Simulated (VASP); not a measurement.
# KMnF3 (Pm-3m) in VASP: notebook

The runs below take KMnF3 through single point, with r2SCAN.

Program: VASP 6.6.1. These are calculated values, not measurements. Logs are shortened: lines on timing, memory, paths and dates and some standing lists are left out, and cuts for length are marked.

## Step 1: The cell of the first run

It takes space group Pm-3m (No. 221, cubic). The conventional cell has a = 4.101 Å, b = 4.101 Å, c = 4.101 Å, α = 90.00°, β = 90.00°, γ = 90.00°. K (site symmetry m-3m) has 12 F at 2.90 Å and 8 Mn at 3.55 Å within 3.8 Å. Within 2.7 Å of Mn (site symmetry m-3m) lie 6 F at 2.05 Å. Within 2.7 Å of F (site symmetry 4/mmm) lie 2 Mn at 2.05 Å.

## Step 2: Single point, r2SCAN, collinear spin, ferromagnetic start (13.80 Å³/atom)

The input, POSCAR:

```
KMnF3
1.0
    4.1014290786      0.0000000000      0.0000000000
    0.0000000000      4.1014290786      0.0000000000
    0.0000000000      0.0000000000      4.1014290786
K Mn F
1 1 3
Direct
    0.5000000000      0.5000000000      0.5000000000
    0.0000000000      0.0000000000      0.0000000000
    0.5000000000      0.0000000000      0.0000000000
    0.0000000000      0.5000000000      0.0000000000
    0.0000000000      0.0000000000      0.5000000000
```

The input, INCAR.step1:

```
SYSTEM = KMnF3
  PREC = Accurate
  ENCUT = 520
  ISMEAR = 0
  SIGMA = 0.02
  LREAL = .FALSE.
  LASPH = .TRUE.
  NELM = 150
  ISPIN = 2
  MAGMOM = 0 4.65 0 0 0
  LMAXMIX = 4
  NBANDS = 34
  GGA = PE
  ALGO = Normal
  EDIFF = 1E-4
  LWAVE = .TRUE.
  LCHARG = .FALSE.
```

The input, INCAR.step2:

```
SYSTEM = KMnF3
  PREC = Accurate
  ENCUT = 520
  EDIFF = 1E-6
  ISMEAR = 0
  SIGMA = 0.02
  LREAL = .FALSE.
  LASPH = .TRUE.
  NELM = 150
  ALGO = Normal
  ISIF = 2
  LWAVE = .FALSE.
  LCHARG = .FALSE.
  ISPIN = 2
  MAGMOM = 0 4.65 0 0 0
  LORBIT = 11
  LMAXMIX = 4
  METAGGA = R2SCAN
  LMIXTAU = .TRUE.
  NBANDS = 34
  ISTART = 1
```

The input, KPOINTS:

```
Automatic mesh
0
G
  8 8 8
  0 0 0
```

Potentials or basis: VASP PAW PBE potentials, release 64 (K_sv, Mn_pv, F).

Run with:

```console
$ cat potpaw_PBE.64/K_sv/POTCAR potpaw_PBE.64/Mn_pv/POTCAR potpaw_PBE.64/F/POTCAR > POTCAR
$ cp INCAR.step1 INCAR
$ mpirun -np 1 vasp_std > vasp.out
$ cp INCAR.step2 INCAR
$ mpirun -np 1 vasp_std > vasp.out
```

OUTCAR:

```text
SYSTEM = KMnF3
   PREC = Accurate
   ENCUT = 520
   EDIFF = 1E-6
   ISMEAR = 0
   LREAL = .FALSE.
   LASPH = .TRUE.
   NELM = 150
   ISIF = 2
   ISPIN = 2
   LORBIT = 11
   METAGGA = R2SCAN
   ISTART = 1

 ion  position               nearest neighbor table
   1  0.500  0.500  0.500-
   2  0.000  0.000  0.000-   3 2.05   4 2.05   5 2.05   5 2.05   4 2.05   3 2.05
   3  0.500  0.000  0.000-   2 2.05   2 2.05
   4  0.000  0.500  0.000-   2 2.05   2 2.05
   5  0.000  0.000  0.500-   2 2.05   2 2.05

  LATTYP: Found a simple cubic cell.
 ALAT       =     4.1014290786

  Lattice vectors:

 A1 = (   4.1014290786,   0.0000000000,   0.0000000000)
 A2 = (   0.0000000000,   4.1014290786,   0.0000000000)
 A3 = (   0.0000000000,   0.0000000000,   4.1014290786)

Analysis of symmetry for initial positions (statically):
=====================================================================
 Subroutine PRICEL returns:
 Original cell was already a primitive cell.

 Routine SETGRP: Setting up the symmetry group for a
 simple cubic supercell.

 Subroutine GETGRP returns: Found 48 space group operations
 (whereof 48 operations were pure point group operations)
 out of a pool of 48 trial point group operations.

The static configuration has the point symmetry O_h .

Analysis of symmetry for dynamics (positions and initial velocities):
=====================================================================
 Subroutine PRICEL returns:
 Original cell was already a primitive cell.

 Routine SETGRP: Setting up the symmetry group for a
 simple cubic supercell.

 Subroutine GETGRP returns: Found 48 space group operations
 (whereof 48 operations were pure point group operations)
 out of a pool of 48 trial point group operations.

The dynamic configuration has the point symmetry O_h .

Analysis of structural, dynamic, and magnetic symmetry:
=====================================================================
 Subroutine PRICEL returns:
 Original cell was already a primitive cell.

 Routine SETGRP: Setting up the symmetry group for a
 simple cubic supercell.

 Subroutine GETGRP returns: Found 48 space group operations
 (whereof 48 operations were pure point group operations)
 out of a pool of 48 trial point group operations.

The overall configuration has the point symmetry O_h .

 Subroutine INISYM returns: Found 48 space group operations
[... 131 lines left out ...]
   IVDW    =     0    specifies the selected vdW correction
   LEPSILON=     F    determine dielectric tensor
   LRPA    =     F    only Hartree local field effects (RPA)
 spin polarized calculation
 Gauss-broadening in eV      SIGMA  =   0.02
  energy-cutoff  :      520.00
  volume of cell :       68.99
 maximum number of plane-waves:      1877
 NGX is ok and might be reduce to    32
   NGX = 15   NGY = 15   NGZ = 15

 number of electron      43.0000038 magnetization       4.9999999

 Free energy of the ion-electron system (eV)
  ---------------------------------------------------
  ext. energy  EPLUGINS =         0.00000000
  ---------------------------------------------------
  free energy    TOTEN  =       -45.02855607 eV

  energy without entropy =      -45.02855607  energy(sigma->0) =      -45.02855607

 E-fermi :   3.6047     XC(G=0): -10.3176

 val. band max:        3.4639627507   @ k =   0.5000   0.5000   0.5000
 cond. band min:       5.3771851794   @ k =   0.0000   0.0000   0.0000
 fundamental gap:      1.9132224286
 Fermi energy:         3.6046716644

 spin component 1

 k-point     1 :       0.0000    0.0000    0.0000
  band No.  band energies     occupation
      1     -48.9267      1.00000
      2     -48.9267      1.00000
      3     -48.9267      1.00000
      4     -28.6830      1.00000
      5     -23.0749      1.00000
      6     -22.6198      1.00000
[... 853 lines left out ...]
     32      13.5114      0.00000
     33      13.6688      0.00000

 [... further k-points ...]

 spin component 2

 k-point     1 :       0.0000    0.0000    0.0000
  band No.  band energies     occupation
      1     -42.4416      1.00000
      2     -42.4416      1.00000
      3     -42.4416      1.00000
      4     -28.6835      1.00000
      5     -22.8938      1.00000
      6     -22.4327      1.00000
[... 853 lines left out ...]
     32      13.8867      0.00000
     33      15.1805      0.00000

 [... further k-points ...]

 [bands above 33 left out]

------------------------ aborting loop because EDIFF is reached ----------------------------------------

  FORCE on cell =-STRESS in cart. coord.  units (eV):
  Direction    XX          YY          ZZ          XY          YZ          ZX
  --------------------------------------------------------------------------------------
  -------------------------------------------------------------------------------------
  Total        2.2124979      2.2124979      2.2124979      0.0000000     -0.0000000      0.0000000
  in kB       51.3792584     51.3792584     51.3792584      0.0000000     -0.0000000      0.0000000
  external PRESSURE =      51.3792584 kB  Pullay stress =       0.0000000 kB

 VOLUME and BASIS-vectors are now :
 -----------------------------------------------------------------------------
  energy-cutoff  :      520.00
  volume of cell :       68.99
      direct lattice vectors                 reciprocal lattice vectors
     4.101429079  0.000000000  0.000000000     0.243817455  0.000000000  0.000000000
     0.000000000  4.101429079  0.000000000     0.000000000  0.243817455  0.000000000
     0.000000000  0.000000000  4.101429079     0.000000000  0.000000000  0.243817455

 POSITION                                       TOTAL-FORCE (eV/Angst)
 -----------------------------------------------------------------------------------
      2.05071      2.05071      2.05071         0.000000      0.000000      0.000000
      0.00000      0.00000      0.00000         0.000000      0.000000      0.000000
      2.05071      0.00000      0.00000         0.000000      0.000000      0.000000
      0.00000      2.05071      0.00000         0.000000      0.000000      0.000000
      0.00000      0.00000      2.05071         0.000000      0.000000      0.000000
 -----------------------------------------------------------------------------------
    total drift:                                0.000000      0.000000     -0.000000

  FREE ENERGIE OF THE ION-ELECTRON SYSTEM (eV)
  ---------------------------------------------------
  free  energy   TOTEN  =       -45.0285560748 eV

  energy  without entropy=      -45.0285560748  energy(sigma->0) =      -45.02855607

 total charge

# of ion       s       p       d       tot
------------------------------------------
    1        1.955   5.680   0.020   7.655
    2        0.191   6.178   5.001  11.370
    3        1.737   4.408   0.000   6.145
    4        1.737   4.408   0.000   6.145
    5        1.737   4.408   0.000   6.145
--------------------------------------------------
tot          7.359  25.080   5.021  37.460

 magnetization (x)

# of ion       s       p       d       tot
------------------------------------------
    1       -0.000  -0.001   0.000  -0.001
    2        0.021   0.024   4.563   4.609
    3        0.008   0.060   0.000   0.068
    4        0.008   0.060   0.000   0.068
    5        0.008   0.060   0.000   0.068
--------------------------------------------------
tot          0.044   0.204   4.564   4.811
```

OSZICAR.step1:

```text
N       E                     dE             d eps       ncg     rms          rms(c)
DAV:   1     0.457681119323E+03    0.45768E+03   -0.23015E+04  4776   0.133E+03
DAV:   2     0.381608459323E+01   -0.45387E+03   -0.42888E+03  5094   0.410E+02
DAV:   3    -0.294135110595E+02   -0.33230E+02   -0.32860E+02  5788   0.117E+02
DAV:   4    -0.308085915650E+02   -0.13951E+01   -0.13862E+01  7174   0.167E+01
DAV:   5    -0.308209536573E+02   -0.12362E-01   -0.12358E-01  5838   0.133E+00    0.181E+01
DAV:   6    -0.280903088830E+02    0.27306E+01   -0.96193E+00  5644   0.240E+01    0.134E+01
DAV:   7    -0.281202160642E+02   -0.29907E-01   -0.78066E-01  5206   0.629E+00    0.917E+00
DAV:   8    -0.280703307186E+02    0.49885E-01   -0.15084E-01  5488   0.312E+00    0.340E+00
DAV:   9    -0.281272631000E+02   -0.56932E-01   -0.28907E-02  5536   0.160E+00    0.677E-01
DAV:  10    -0.281289032026E+02   -0.16401E-02   -0.52045E-03  5622   0.448E-01    0.146E-01
DAV:  11    -0.281293182935E+02   -0.41509E-03   -0.25705E-04  4494   0.110E-01    0.777E-02
DAV:  12    -0.281294839254E+02   -0.16563E-03   -0.14357E-04  4060   0.828E-02    0.376E-02
DAV:  13    -0.281295044535E+02   -0.20528E-04   -0.21863E-05  3244   0.360E-02
   1 F= -.28129504E+02 E0= -.28129504E+02  d E =-.163922E-43  mag=     5.0000
```

Wall time 4.3 min (1 thread of AMD EPYC 9R45 (Zen 5), shared host); peak memory 0.26 GiB.

What came out:

* Free energy: -45.0286 eV
* Pressure: 5.1 GPa
* Band gap on the k mesh: 1.91 eV (least direct gap 3.18 eV)
* Net moment: 5.00 μB per cell
* Site moments: K -0.00; Mn +4.61; F +0.07 μB
* Valence electrons inside the program's atomic spheres: K 7.66; Mn 11.37; F 6.14

Levels at points of the mesh, in eV from the valence-band top:
Spin up:
| k point | band 21 | band 22 | band 23 | band 24 | band 25 | band 26 | band 27 | band 28 |
| --- | --- | --- | --- | --- | --- | --- | --- | --- |
| (0.00, 0.00, 0.00) | -3.00 | -3.00 | -2.30 | -2.30 | 1.91 | 5.33 | 5.33 | 7.93 |
| (0.50, 0.00, 0.00) | -2.37 | -2.37 | -2.29 | -1.14 | 4.98 | 5.12 | 6.25 | 7.87 |
| (0.50, 0.50, 0.00) | -2.37 | -2.05 | -1.81 | 0.00 | 5.85 | 6.74 | 7.35 | 7.35 |
| (0.50, 0.50, 0.50) | -2.03 | -2.03 | 0.00 | 0.00 | 5.55 | 5.55 | 5.55 | 8.90 |
Spin down:
```
           k point  band 15  band 16  band 17  band 18  band 19  band 20  band 21  band 22  band 23  band 24
(0.00, 0.00, 0.00)    -5.90    -5.90    -5.67    -5.67    -5.67     2.56     2.56     2.56     2.57     3.62
(0.50, 0.00, 0.00)    -6.22    -6.22    -6.10    -5.82    -5.82     2.66     3.19     3.19     3.69     4.13
(0.50, 0.50, 0.00)    -6.35    -6.35    -6.15    -6.15    -5.35     3.18     3.18     3.60     3.87     5.44
(0.50, 0.50, 0.50)    -7.04    -7.04    -5.33    -5.33    -5.33     3.64     3.64     3.64     5.45     5.45
```

Caveat: the cell stands under pressure; the PAW data sets were made with another functional, which shifts forces and pressure a little; a cell with one magnetic atom can't hold antiferromagnetic order, which such compounds often take. A k mesh can miss the band edges.

[end of part 1 of 2]
